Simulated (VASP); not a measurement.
# PtW3 (Fm-3m) in VASP: a series of runs

One crystal, PtW3, is run at these levels: PBEsol; tasks: single point.

Program: VASP 6.6.1. These are calculated values, not measurements. Logs are shortened: lines on timing, memory, paths and dates and some standing lists are left out, and cuts for length are marked.

## Step 1: The cell of the first run

Symmetry: Fm-3m, No. 225, cubic system. Conventional cell: a = 6.326 Å, b = 6.326 Å, c = 6.326 Å, α = 90.00°, β = 90.00°, γ = 90.00°. W (site symmetry -43m) has 4 W at 2.74 Å and 4 Pt at 2.74 Å as nearest neighbours. W (site symmetry m-3m) has 8 W at 2.74 Å as nearest neighbours. Around Pt (site symmetry m-3m) lie 8 W at 2.74 Å.

The cell comes from a database or a generator and needn't be the stable form of this composition.

## Step 2: Single point, PBEsol (Ta replaced by W, lengths x 0.978, strained and moved within the space group)

Contents of INCAR:

```
SYSTEM = PtW3
  PREC = Accurate
  ENCUT = 520
  EDIFF = 1E-6
  ISMEAR = 0
  SIGMA = 0.1
  LREAL = .False.
  LASPH = .True.
  NELM = 100
  ALGO = Fast
  ISIF = 2
  LWAVE = .False.
  LCHARG = .False.
  GGA = PS
  NBANDS = 34
```

Contents of KPOINTS:

```
regular mesh
0
Gamma
  12 12 12
  0 0 0
```

Contents of POSCAR:

```
PtW3
1.0
    0.0000000000      3.1630780202      3.1630780202
    3.1630780202      0.0000000000      3.1630780202
    3.1630780202      3.1630780202      0.0000000000
W Pt
3 1
Direct
    0.2500000000      0.2500000000      0.2500000000
    0.7500000000      0.7500000000      0.7500000000
    0.5000000000      0.5000000000      0.5000000000
    0.0000000000      0.0000000000      0.0000000000
```

Potentials or basis: VASP PAW PBE potentials, release 64 (W_sv, Pt).

Command:

```bash
cat potpaw_PBE.64/W_sv/POTCAR potpaw_PBE.64/Pt/POTCAR > POTCAR
mpirun -np 1 vasp_std > vasp.out
```

OUTCAR:

```text
SYSTEM = PtW3
   PREC = Accurate
   ENCUT = 520
   EDIFF = 1E-6
   ISMEAR = 0
   LREAL = .False.
   LASPH = .True.
   NELM = 100
   ISIF = 2
   GGA = PS

 ion  position               nearest neighbor table
   1  0.250  0.250  0.250-   4 2.74   4 2.74   4 2.74   3 2.74   4 2.74   3 2.74   3 2.74   3 2.74
                             2 3.16   2 3.16   2 3.16   2 3.16   2 3.16   2 3.16
   2  0.750  0.750  0.750-   3 2.74   3 2.74   3 2.74   3 2.74   4 2.74   4 2.74   4 2.74   4 2.74
                             1 3.16   1 3.16   1 3.16   1 3.16   1 3.16   1 3.16
   3  0.500  0.500  0.500-   1 2.74   1 2.74   1 2.74   1 2.74   2 2.74   2 2.74   2 2.74   2 2.74
                             4 3.16   4 3.16   4 3.16   4 3.16   4 3.16   4 3.16
   4  0.000  0.000  0.000-   2 2.74   2 2.74   2 2.74   1 2.74   2 2.74   1 2.74   1 2.74   1 2.74
                             3 3.16   3 3.16   3 3.16   3 3.16   3 3.16   3 3.16

  LATTYP: Found a face centered cubic cell.
 ALAT       =     6.3261560404

  Lattice vectors:

 A1 = (   0.0000000000,   3.1630780202,   3.1630780202)
 A2 = (   3.1630780202,   0.0000000000,   3.1630780202)
 A3 = (   3.1630780202,   3.1630780202,   0.0000000000)

Analysis of symmetry for initial positions (statically):
=====================================================================
 Subroutine PRICEL returns:
 Original cell was already a primitive cell.

 Routine SETGRP: Setting up the symmetry group for a
 face centered cubic supercell.

 Subroutine GETGRP returns: Found 48 space group operations
 (whereof 48 operations were pure point group operations)
 out of a pool of 48 trial point group operations.

The static configuration has the point symmetry O_h .

Analysis of symmetry for dynamics (positions and initial velocities):
=====================================================================
 Subroutine PRICEL returns:
 Original cell was already a primitive cell.

 Routine SETGRP: Setting up the symmetry group for a
 face centered cubic supercell.

 Subroutine GETGRP returns: Found 48 space group operations
 (whereof 48 operations were pure point group operations)
 out of a pool of 48 trial point group operations.

The dynamic configuration has the point symmetry O_h .

 Subroutine INISYM returns: Found 48 space group operations
 (whereof 48 operations are pure point group operations),
 and found     1 'primitive' translations

----------------------------------------------------------------------------------------

                                     Primitive cell

  volume of cell :      63.2936

  direct lattice vectors                    reciprocal lattice vectors
     0.000000000  3.163078020  3.163078020    -0.158073875  0.158073875  0.158073875
     3.163078020  0.000000000  3.163078020     0.158073875 -0.158073875  0.158073875
     3.163078020  3.163078020  0.000000000     0.158073875  0.158073875 -0.158073875

  length of vectors
     4.473267835  4.473267835  4.473267835     0.273791983  0.273791983  0.273791983

  position of ions in fractional coordinates (direct lattice)
     0.250000000  0.250000000  0.250000000
     0.750000000  0.750000000  0.750000000
     0.500000000  0.500000000  0.500000000
     0.000000000  0.000000000  0.000000000

  ion indices of the primitive-cell ions
   primitive index   ion index
                 1           1
                 2           2
                 3           3
                 4           4

----------------------------------------------------------------------------------------

 KPOINTS: regular mesh

Automatic generation of k-mesh.
 Grid dimensions read from file:
 generate k-points for:   12   12   12

 Generating k-lattice:

  Cartesian coordinates                     Fractional coordinates (reciprocal lattice)
    -0.013172823  0.013172823  0.013172823     0.083333333  0.000000000  0.000000000
     0.013172823 -0.013172823  0.013172823     0.000000000  0.083333333  0.000000000
     0.013172823  0.013172823 -0.013172823     0.000000000  0.000000000  0.083333333

  Length of vectors
     0.022815999  0.022815999  0.022815999

  Shift w.r.t. Gamma in fractional coordinates (k-lattice)
     0.000000000  0.000000000  0.000000000

 Subroutine IBZKPT returns following result:
 ===========================================

 Found     72 irreducible k-points:

 Following reciprocal coordinates:
            Coordinates               Weight
  0.000000  0.000000  0.000000      1.000000
  0.083333  0.000000  0.000000      8.000000
  0.166667  0.000000  0.000000      8.000000
  0.250000  0.000000  0.000000      8.000000
  0.333333  0.000000  0.000000      8.000000
  0.416667  0.000000  0.000000      8.000000
[... 16 lines left out ...]
  0.500000  0.166667  0.000000     24.000000
 -0.416667  0.166667  0.000000     24.000000
 [... further k-points ...]
   k-points           NKPTS =     72   k-points in BZ     NKDIM =     72   number of bands    NBANDS=     34
   number of dos      NEDOS =    301   number of ions     NIONS =      4
   total plane-waves  NPLWV =  46656
   dimension x,y,z NGX =    36 NGY =   36 NGZ =   36
   dimension x,y,z NGXF=    72 NGYF=   72 NGZF=   72
   ions per type =               3   1
   NGX,Y,Z   is equivalent  to a cutoff of  13.38, 13.38, 13.38 a.u.
   NGXF,Y,Z  is equivalent  to a cutoff of  26.76, 26.76, 26.76 a.u.
 SYSTEM =  PtW3
   PREC   = accura    normal or accurate (medium, high low for compatibility)
   ISTART =      0    job   : 0-new  1-cont  2-samecut
   ICHARG =      2    charge: 1-file 2-atom 10-const
   ISPIN  =      1    spin polarized calculation?
   LNONCOLLINEAR =      F non collinear calculations
   LSORBIT =      F    spin-orbit coupling
   LASPH  =      T    aspherical Exc in radial PAW
   ENCUT  =  520.0 eV  38.22 Ry    6.18 a.u.   8.32  8.32  8.32*2*pi/ulx,y,z
   NELM   =    100;   NELMIN=  2; NELMDL= -5     # of ELM steps
   EDIFF  = 0.1E-05   stopping-criterion for ELM
   LREAL  =      F    real-space projection
   EDIFFG = 0.1E-04   stopping-criterion for IOM
   NSW    =      0    number of steps for IOM
   IBRION =     -1    ionic relax: 0-MD 1-quasi-New 2-CG
   NFREE  =      0    steps in history (QN), initial steepest desc. (CG)
   ISIF   =      2    stress and relaxation
   ISYM   =      2    0-nonsym 1-usesym 2-fastsym
   POTIM  = 0.5000    time-step for ionic-motion
   TEBEG  =    0.0;   TEEND  =   0.0 temperature during run
   PSTRESS=    0.0 pullay stress
   NELECT =      52.0000    total number of electrons
   NUPDOWN=      -1.0000    fix difference up-down
   EMIN   =  10.00;   EMAX   =-10.00  energy-range for DOS
   EFERMI =   0.00;   METHOD = LEGACY
   ISMEAR =     0;   SIGMA  =   0.10  broadening in eV -4-tet -1-fermi 0-gaus
   EFERMI_NEDOS =   21; number of points for ismear=-14 and -15
   IALGO  =     68    algorithm
   IMIX   =      4    mixing-type and parameters
     AMIX     =   0.40;   BMIX     =  1.00
     AMIX_MAG =   1.60;   BMIX_MAG =  1.00
  volume/ion in A,a.u.               =      15.82       106.78
  Fermi-wavevector in a.u.,A,eV,Ry     =   1.533284  2.897487 31.986766  2.350961
  Thomas-Fermi vector in A             =   2.640373
   LORBIT       =      0    0 simple, 1 ext, 2 COOP (PROOUT), +10 PAW based schemes
   GGA     = PS    functional components
   LHFCALC =     F    Hartree Fock is set to
   AEXX    =    0.0000 exact exchange contribution
   IVDW    =     0    specifies the selected vdW correction
   LEPSILON=     F    determine dielectric tensor
   LRPA    =     F    only Hartree local field effects (RPA)
 non-spin polarized calculation
 RMM-DIIS sequential band-by-band and
 Gauss-broadening in eV      SIGMA  =   0.10
  energy-cutoff  :      520.00
  volume of cell :       63.29
 maximum number of plane-waves:      1731
 NGX is ok and might be reduce to    36
   NGX = 17   NGY = 17   NGZ = 17

 number of electron      52.0000004 magnetization

 Free energy of the ion-electron system (eV)
  ---------------------------------------------------
  ext. energy  EPLUGINS =         0.00000000
  ---------------------------------------------------
  free energy    TOTEN  =       -47.30027866 eV

  energy without entropy =      -47.26962594  energy(sigma->0) =      -47.28495230

 E-fermi :  11.2872     XC(G=0): -13.6691

 val. band max:       11.2849392786   @ k =  -0.2500   0.4167   0.1667
 cond. band min:      11.2889748968   @ k =  -0.4167   0.1667   0.0000
 fundamental gap:      0.0040356181
 Fermi energy:        11.2872005658

 k-point     1 :       0.0000    0.0000    0.0000
  band No.  band energies     occupation
      1     -62.9848      2.00000
      2     -62.9386      2.00000
      3     -62.6149      2.00000
      4     -27.3065      2.00000
      5     -27.3065      2.00000
      6     -27.3065      2.00000
[... 26 lines left out ...]
     33      15.0392      0.00000
     34      16.0167      0.00000

 k-point     2 :       0.0833    0.0000    0.0000
  band No.  band energies     occupation
      1     -62.9834      2.00000
      2     -62.9391      2.00000
      3     -62.6159      2.00000
      4     -27.3464      2.00000
      5     -27.3267      2.00000
      6     -27.3267      2.00000
[... 26 lines left out ...]
     33      14.9824      0.00000
     34      16.2791      0.00000

 k-point     3 :       0.1667    0.0000    0.0000
  band No.  band energies     occupation
      1     -62.9796      2.00000
      2     -62.9405      2.00000
      3     -62.6185      2.00000
      4     -27.3837      2.00000
      5     -27.3591      2.00000
      6     -27.3591      2.00000
[... 26 lines left out ...]
     33      14.8232      0.00000
     34      16.9415      0.00000
[... 704 lines left out ...]
 k-point    23 :       0.5000    0.1667    0.0000
  band No.  band energies     occupation
      1     -62.9574      2.00000
      2     -62.9503      2.00000
      3     -62.6311      2.00000
      4     -27.4752      2.00000
      5     -27.4525      2.00000
      6     -27.3615      2.00000
[... 26 lines left out ...]
     33      14.3680      0.00000
     34      15.1978      0.00000

 k-point    24 :      -0.4167    0.1667    0.0000
  band No.  band energies     occupation
      1     -62.9559      2.00000
      2     -62.9515      2.00000
      3     -62.6313      2.00000
      4     -27.4608      2.00000
      5     -27.4532      2.00000
      6     -27.3687      2.00000
[... 26 lines left out ...]
     33      14.7462      0.00000
     34      14.9650      0.00000

 [... further k-points ...]

------------------------ aborting loop because EDIFF is reached ----------------------------------------

  FORCE on cell =-STRESS in cart. coord.  units (eV):
  Direction    XX          YY          ZZ          XY          YZ          ZX
  --------------------------------------------------------------------------------------
  -------------------------------------------------------------------------------------
  Total       -1.0560497     -1.0560497     -1.0560497     -0.0000000     -0.0000000      0.0000000
  in kB      -26.7322332    -26.7322332    -26.7322332     -0.0000000     -0.0000000      0.0000000
  external PRESSURE =     -26.7322332 kB  Pullay stress =       0.0000000 kB

 VOLUME and BASIS-vectors are now :
 -----------------------------------------------------------------------------
  energy-cutoff  :      520.00
  volume of cell :       63.29
      direct lattice vectors                 reciprocal lattice vectors
     0.000000000  3.163078020  3.163078020    -0.158073875  0.158073875  0.158073875
     3.163078020  0.000000000  3.163078020     0.158073875 -0.158073875  0.158073875
     3.163078020  3.163078020  0.000000000     0.158073875  0.158073875 -0.158073875

 POSITION                                       TOTAL-FORCE (eV/Angst)
 -----------------------------------------------------------------------------------
      1.58154      1.58154      1.58154         0.000000      0.000000      0.000000
      4.74462      4.74462      4.74462        -0.000000     -0.000000     -0.000000
      3.16308      3.16308      3.16308        -0.000000     -0.000000     -0.000000
      0.00000      0.00000      0.00000        -0.000000     -0.000000     -0.000000
 -----------------------------------------------------------------------------------
    total drift:                                0.000000      0.000000      0.000000

  FREE ENERGIE OF THE ION-ELECTRON SYSTEM (eV)
  ---------------------------------------------------
  free  energy   TOTEN  =       -47.3002786598 eV

  energy  without entropy=      -47.2696259447  energy(sigma->0) =      -47.28495230
```

Wall time 1.7 min (1 thread of Intel Xeon Platinum 8488C (Sapphire Rapids), shared host); peak memory 0.29 GiB.

What came out:

```yaml
Free_energy: -47.3003 eV
Pressure: -2.7 GPa
Band_gap_on_the_k_mesh: none (metal or under the smearing width)
```

Caveat: the PAW data sets were made with another functional, which shifts forces and pressure a little. The run has no spin-orbit coupling, so splittings on Pt, W are missing.

## Step 3: Single point, PBEsol (Ta replaced by W, lengths x 0.978, strained and moved within the space group)

Contents of INCAR:

```
SYSTEM = PtW3
PREC = Accurate
ENCUT = 520
EDIFF = 1E-7
ISMEAR = 0
SIGMA = 0.1
LREAL = .FALSE.
LASPH = .TRUE.
NELM = 100
ALGO = Fast
ISIF = 2
LWAVE = .FALSE.
LCHARG = .FALSE.
GGA = PS
NBANDS = 34
```

Contents of KPOINTS:

```
Automatic mesh
0
G
  6 6 6
  0 0 0
```

POSCAR is that of step 2.

Potentials or basis: VASP PAW PBE potentials, release 64 (W_sv, Pt).

Command:

```bash
cat potpaw_PBE.64/W_sv/POTCAR potpaw_PBE.64/Pt/POTCAR > POTCAR
mpirun -np 1 vasp_std > vasp.out
```

Run time: 38 s. Hardware: 1 thread of Intel Xeon Platinum 8488C (Sapphire Rapids), shared host; peak memory 0.21 GiB.

The run converged. Its results:

```yaml
Free_energy: -47.3081 eV
Pressure: -2.5 GPa
Band_gap_on_the_k_mesh: none (metal or under the smearing width)
```

Levels at points of the mesh, in eV from the Fermi level:
| k point | band 22 | band 23 | band 24 | band 25 | band 26 | band 27 | band 28 | band 29 | band 30 | band 31 |
| --- | --- | --- | --- | --- | --- | --- | --- | --- | --- | --- |
| (0.00, 0.00, 0.00) | -1.77 | -1.77 | -1.77 | -0.63 | -0.63 | 2.70 | 2.70 | 3.20 | 3.20 | 3.78 |
| (0.50, 0.00, 0.00) | -3.31 | -2.94 | -2.94 | 0.15 | 0.15 | 1.10 | 1.10 | 1.63 | 2.34 | 2.34 |
| (0.50, 0.50, 0.00) | -1.86 | -1.33 | -0.75 | -0.75 | -0.74 | 0.33 | 0.33 | 1.11 | 1.35 | 2.00 |

Caveat: the PAW data sets were made with another functional, which shifts forces and pressure a little.
